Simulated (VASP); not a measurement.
# Ag (Fm-3m) in VASP: relaxation of cell and atoms with r2SCAN

Aim: the relaxation of cell and atoms of Ag with r2SCAN.

Program: VASP 6.6.1. These are calculated values, not measurements. Logs are shortened: lines on timing, memory, paths and dates and some standing lists are left out, and cuts for length are marked.

### Step 1. The cell of the first run

The structure is cubic, space group Fm-3m (No. 225). Conventional cell: a = 4.085 Å, b = 4.085 Å, c = 4.085 Å, α = 90.00°, β = 90.00°, γ = 90.00°. Ag (site symmetry m-3m) has 12 Ag at 2.89 Å within 3.8 Å.

### Step 2. Relaxation of cell and atoms, r2SCAN

File POSCAR:

```
Ag
1.0
    0.0000000000      2.0427500000      2.0427500000
    2.0427500000      0.0000000000      2.0427500000
    2.0427500000      2.0427500000      0.0000000000
Ag
1
Direct
    0.0000000000      0.0000000000      0.0000000000
```

File INCAR.step1:

```
SYSTEM = Ag
PREC     = Accurate       ! precision mode
ENCUT    = 550            ! plane-wave cutoff, eV
ISMEAR   = 1              ! smearing method
SIGMA    = 0.02           ! smearing width, eV
LREAL    = .False.        ! projectors in reciprocal space
LASPH    = .True.         ! aspherical terms in the spheres
NELM     = 120            ! most SCF steps
GGA      = PE             ! functional
ALGO     = Normal         ! electronic algorithm
EDIFF    = 1E-5           ! SCF threshold, eV
LWAVE    = .True.         ! write WAVECAR
LCHARG   = .False.        ! write CHGCAR
GGA_COMPAT= .False.      
IBRION   = 2              ! ionic algorithm
ISIF     = 3              ! what is computed and relaxed
EDIFFG   = -0.005         ! ionic threshold
NELMIN   = 4            
NSW      = 100            ! ionic steps
```

File INCAR.step2:

```
SYSTEM = Ag
PREC     = Accurate       ! precision mode
ENCUT    = 550            ! plane-wave cutoff, eV
EDIFF    = 1E-7           ! SCF threshold, eV
ISMEAR   = 1              ! smearing method
SIGMA    = 0.02           ! smearing width, eV
LREAL    = .False.        ! projectors in reciprocal space
LASPH    = .True.         ! aspherical terms in the spheres
NELM     = 120            ! most SCF steps
ALGO     = Normal         ! electronic algorithm
ISIF     = 3              ! what is computed and relaxed
LWAVE    = .False.        ! write WAVECAR
LCHARG   = .False.        ! write CHGCAR
METAGGA  = R2SCAN         ! meta-GGA
LMIXTAU  = .True.       
IBRION   = 2              ! ionic algorithm
NSW      = 80             ! ionic steps
EDIFFG   = -0.03          ! ionic threshold
ISTART   = 1            
GGA_COMPAT= .False.      
NELMIN   = 4
```

File KPOINTS:

```
regular mesh
0
Gamma
  10 10 10
  0 0 0
```

Potentials or basis: VASP PAW PBE potentials, release 64 (Ag).

Started as:

```console
cat potpaw_PBE.64/Ag/POTCAR > POTCAR
cp INCAR.step1 INCAR
mpirun -np 1 vasp_std > vasp.out
cp INCAR.step2 INCAR
mpirun -np 1 vasp_std > vasp.out
```

OUTCAR:

```text
SYSTEM = Ag
   PREC = Accurate
   ENCUT = 550
   EDIFF = 1E-7
   ISMEAR = 1
   LREAL = .False.
   LASPH = .True.
   NELM = 120
   ISIF = 3
   METAGGA = R2SCAN
   IBRION = 2
   NSW = 80
   EDIFFG = -0.03
   ISTART = 1
   NELMIN = 4

 ion  position               nearest neighbor table
   1  0.000  0.000  0.000-

  LATTYP: Found a face centered cubic cell.
 ALAT       =     4.0855000000

  Lattice vectors:

 A1 = (   0.0000000000,   2.0427500000,   2.0427500000)
 A2 = (   2.0427500000,   0.0000000000,   2.0427500000)
 A3 = (   2.0427500000,   2.0427500000,   0.0000000000)

Analysis of symmetry for initial positions (statically):
=====================================================================
 Subroutine PRICEL returns:
 Original cell was already a primitive cell.

 Routine SETGRP: Setting up the symmetry group for a
 face centered cubic supercell.

 Subroutine GETGRP returns: Found 48 space group operations
 (whereof 48 operations were pure point group operations)
 out of a pool of 48 trial point group operations.

The static configuration has the point symmetry O_h .

Analysis of symmetry for dynamics (positions and initial velocities):
=====================================================================
 Subroutine PRICEL returns:
 Original cell was already a primitive cell.

 Routine SETGRP: Setting up the symmetry group for a
 face centered cubic supercell.

 Subroutine GETGRP returns: Found 48 space group operations
 (whereof 48 operations were pure point group operations)
 out of a pool of 48 trial point group operations.

The dynamic configuration has the point symmetry O_h .

 Subroutine INISYM returns: Found 48 space group operations
 (whereof 48 operations are pure point group operations),
 and found     1 'primitive' translations

----------------------------------------------------------------------------------------

                                     Primitive cell

  volume of cell :      17.0481

  direct lattice vectors                    reciprocal lattice vectors
     0.000000000  2.042750000  2.042750000    -0.244768082  0.244768082  0.244768082
     2.042750000  0.000000000  2.042750000     0.244768082 -0.244768082  0.244768082
     2.042750000  2.042750000  0.000000000     0.244768082  0.244768082 -0.244768082

  length of vectors
     2.888884755  2.888884755  2.888884755     0.423950755  0.423950755  0.423950755

  position of ions in fractional coordinates (direct lattice)
     0.000000000  0.000000000  0.000000000

  ion indices of the primitive-cell ions
   primitive index   ion index
                 1           1

----------------------------------------------------------------------------------------

 KPOINTS: regular mesh

Automatic generation of k-mesh.
 Grid dimensions read from file:
 generate k-points for:   10   10   10

 Generating k-lattice:

  Cartesian coordinates                     Fractional coordinates (reciprocal lattice)
    -0.024476808  0.024476808  0.024476808     0.100000000  0.000000000  0.000000000
     0.024476808 -0.024476808  0.024476808     0.000000000  0.100000000  0.000000000
     0.024476808  0.024476808 -0.024476808     0.000000000  0.000000000  0.100000000

  Length of vectors
     0.042395075  0.042395075  0.042395075

  Shift w.r.t. Gamma in fractional coordinates (k-lattice)
     0.000000000  0.000000000  0.000000000

 Subroutine IBZKPT returns following result:
 ===========================================

 Found     47 irreducible k-points:

 Following reciprocal coordinates:
            Coordinates               Weight
  0.000000  0.000000  0.000000      1.000000
  0.100000  0.000000  0.000000      8.000000
  0.200000  0.000000  0.000000      8.000000
  0.300000  0.000000  0.000000      8.000000
  0.400000  0.000000  0.000000      8.000000
  0.500000  0.000000  0.000000      4.000000
[... 16 lines left out ...]
  0.300000  0.300000  0.000000      6.000000
  0.400000  0.300000  0.000000     24.000000
 [... further k-points ...]
   k-points           NKPTS =     47   k-points in BZ     NKDIM =     47   number of bands    NBANDS=      9
   number of dos      NEDOS =    301   number of ions     NIONS =      1
   total plane-waves  NPLWV =  13824
   dimension x,y,z NGX =    24 NGY =   24 NGZ =   24
   dimension x,y,z NGXF=    48 NGYF=   48 NGZF=   48
   ions per type =               1
   NGX,Y,Z   is equivalent  to a cutoff of  13.81, 13.81, 13.81 a.u.
   NGXF,Y,Z  is equivalent  to a cutoff of  27.62, 27.62, 27.62 a.u.
 SYSTEM =  Ag
   PREC   = accura    normal or accurate (medium, high low for compatibility)
   ISTART =      1    job   : 0-new  1-cont  2-samecut
   ICHARG =      0    charge: 1-file 2-atom 10-const
   ISPIN  =      1    spin polarized calculation?
   LNONCOLLINEAR =      F non collinear calculations
   LSORBIT =      F    spin-orbit coupling
   LASPH  =      T    aspherical Exc in radial PAW
   ENCUT  =  550.0 eV  40.42 Ry    6.36 a.u.   5.52  5.52  5.52*2*pi/ulx,y,z
   NELM   =    120;   NELMIN=  4; NELMDL=  0     # of ELM steps
   EDIFF  = 0.1E-06   stopping-criterion for ELM
   LREAL  =      F    real-space projection
   EDIFFG = -.3E-01   stopping-criterion for IOM
   NSW    =     80    number of steps for IOM
   IBRION =      2    ionic relax: 0-MD 1-quasi-New 2-CG
   NFREE  =      1    steps in history (QN), initial steepest desc. (CG)
   ISIF   =      3    stress and relaxation
   ISYM   =      2    0-nonsym 1-usesym 2-fastsym
   POTIM  = 0.5000    time-step for ionic-motion
   TEBEG  =    0.0;   TEEND  =   0.0 temperature during run
   PSTRESS=    0.0 pullay stress
   NELECT =      11.0000    total number of electrons
   NUPDOWN=      -1.0000    fix difference up-down
   EMIN   =  10.00;   EMAX   =-10.00  energy-range for DOS
   EFERMI =   0.00;   METHOD = LEGACY
   ISMEAR =     1;   SIGMA  =   0.02  broadening in eV -4-tet -1-fermi 0-gaus
   EFERMI_NEDOS =   21; number of points for ismear=-14 and -15
   IALGO  =     38    algorithm
   IMIX   =      4    mixing-type and parameters
     AMIX     =   0.40;   BMIX     =  1.00
     AMIX_MAG =   1.60;   BMIX_MAG =  1.00
  volume/ion in A,a.u.               =      17.05       115.05
  Fermi-wavevector in a.u.,A,eV,Ry     =   1.414644  2.673290 27.228221  2.001218
  Thomas-Fermi vector in A             =   2.536165
   LORBIT       =      0    0 simple, 1 ext, 2 COOP (PROOUT), +10 PAW based schemes
   METAGGA = R2SCAN    functional components
   LHFCALC =     F    Hartree Fock is set to
   AEXX    =    0.0000 exact exchange contribution
   IVDW    =     0    specifies the selected vdW correction
   LEPSILON=     F    determine dielectric tensor
   LRPA    =     F    only Hartree local field effects (RPA)
 conjugate gradient relaxation of ions
 non-spin polarized calculation
 Methfessel and Paxton  Order N= 1 SIGMA  =   0.02
  energy-cutoff  :      550.00
  volume of cell :       17.05
 maximum number of plane-waves:       531
 NGX is ok and might be reduce to    24
   NGX = 11   NGY = 11   NGZ = 11

--------------------------------------- Ionic step        1  -------------------------------------------

 number of electron      10.9999999 magnetization

 Free energy of the ion-electron system (eV)
  ---------------------------------------------------
  ext. energy  EPLUGINS =         0.00000000
  ---------------------------------------------------
  free energy    TOTEN  =       -21.34112006 eV

  energy without entropy =      -21.34099975  energy(sigma->0) =      -21.34107995

------------------------ aborting loop because EDIFF is reached ----------------------------------------

  FORCE on cell =-STRESS in cart. coord.  units (eV):
  Direction    XX          YY          ZZ          XY          YZ          ZX
  --------------------------------------------------------------------------------------
  -------------------------------------------------------------------------------------
  Total        0.2024208      0.2024208      0.2024208      0.0000000      0.0000000      0.0000000
  in kB       19.0234840     19.0234840     19.0234840      0.0000000      0.0000000      0.0000000
  external PRESSURE =      19.0234840 kB  Pullay stress =       0.0000000 kB
[... 55 lines left out ...]
  energy  without entropy=      -21.3419178270  energy(sigma->0) =      -21.34199803

--------------------------------------- Ionic step        3  -------------------------------------------

 number of electron      10.9999999 magnetization

 Free energy of the ion-electron system (eV)
  ---------------------------------------------------
  ext. energy  EPLUGINS =         0.00000000
  ---------------------------------------------------
  free energy    TOTEN  =       -21.34283346 eV

  energy without entropy =      -21.34271315  energy(sigma->0) =      -21.34279335

 E-fermi :   8.2239     XC(G=0): -12.8483

 val. band max:        7.9130735460   @ k =   0.5000   0.0000   0.0000
 cond. band min:       8.2333131916   @ k =   0.5000   0.3000   0.1000
 fundamental gap:      0.3202396456
 Fermi energy:         8.2238789832

 k-point     1 :       0.0000    0.0000    0.0000
  band No.  band energies     occupation
      1       0.3700      2.00000
      2       3.1245      2.00000
      3       3.1245      2.00000
      4       3.1245      2.00000
      5       4.1385      2.00000
      6       4.1385      2.00000
      7      24.8127      0.00000
      8      28.4307      0.00000
      9      28.4307      0.00000
[... 265 lines left out ...]
 k-point    24 :       0.4000    0.3000    0.0000
  band No.  band energies     occupation
      1       1.9307      2.00000
      2       2.0574      2.00000
      3       4.2531      2.00000
      4       4.3684      2.00000
      5       4.8856      2.00000
      6       6.9430      2.00000
      7      19.0399      0.00000
      8      20.1278      0.00000
      9      21.1404      0.00000

 [... further k-points ...]

------------------------ aborting loop because EDIFF is reached ----------------------------------------

  FORCE on cell =-STRESS in cart. coord.  units (eV):
  Direction    XX          YY          ZZ          XY          YZ          ZX
  --------------------------------------------------------------------------------------
  -------------------------------------------------------------------------------------
  Total        0.0056493      0.0056493      0.0056493      0.0000000      0.0000000     -0.0000000
  in kB        0.5218800      0.5218800      0.5218800      0.0000000      0.0000000     -0.0000000
  external PRESSURE =       0.5218800 kB  Pullay stress =       0.0000000 kB
[... 16 lines left out ...]
  FREE ENERGIE OF THE ION-ELECTRON SYSTEM (eV)
  ---------------------------------------------------
  free  energy   TOTEN  =       -21.3428334572 eV

  energy  without entropy=      -21.3427131456  energy(sigma->0) =      -21.34279335

 reached required accuracy - stopping structural energy minimisation
```

Run time: 2.8 min. Hardware: 1 thread of Intel Xeon 8481C, shared host; peak memory 0.15 GiB.

What came out:

```yaml
Free_energy: -21.3428 eV
Relaxed_volume: 17.34 Å³/atom
Relaxed_cell: a = 2.905 Å, b = 2.905 Å, c = 2.905 Å, α = 60.00°, β = 60.00°, γ = 60.00°
Space_group_after_relaxing_to_0.1_Å: Fm-3m (No. 225)
Energy_gained_by_relaxing: 1.7 meV/atom
Ionic_steps: 3
Pressure_after_relaxing: 0.1 GPa
Band_gap_on_the_k_mesh: zero (an odd number of electrons rules out a gap without spin polarisation)
```

Step by step:
| step | energy change (eV) | largest force (eV/Å) | pressure (GPa) | volume (Å³) |
| --- | --- | --- | --- | --- |
| 1 | 0.0000 | 0.0000 | 1.90 | 17.05 |
| 2 | -0.0009 | 0.0000 | -1.19 | 17.55 |
| 3 | -0.0017 | 0.0000 | 0.05 | 17.34 |

Final structure:
```xyz
1
Lattice="0.0000 2.0545 2.0545 2.0545 0.0000 2.0545 2.0545 2.0545 0.0000" Properties=species:S:1:pos:R:3 pbc="T T T"
Ag    0.0000    0.0000    0.0000
```

Levels at points of the mesh, in eV from the Fermi level:
```csv
k point,band 4,band 5,band 6,band 7,band 8,band 9
"(0.00, 0.00, 0.00)",-5.10,-4.09,-4.09,16.59,20.21,20.21
"(0.50, 0.00, 0.00)",-3.29,-3.29,-0.31,3.59,15.82,18.40
"(0.50, 0.50, 0.00)",-3.08,-3.08,1.72,6.81,11.02,11.02
```

Caveat: the PAW data sets were made with another functional, which shifts forces and pressure a little. Zero-point motion and thermal expansion aren't in these numbers.

The gap in the log of VASP goes by the Fermi energy; the results here count the filled bands.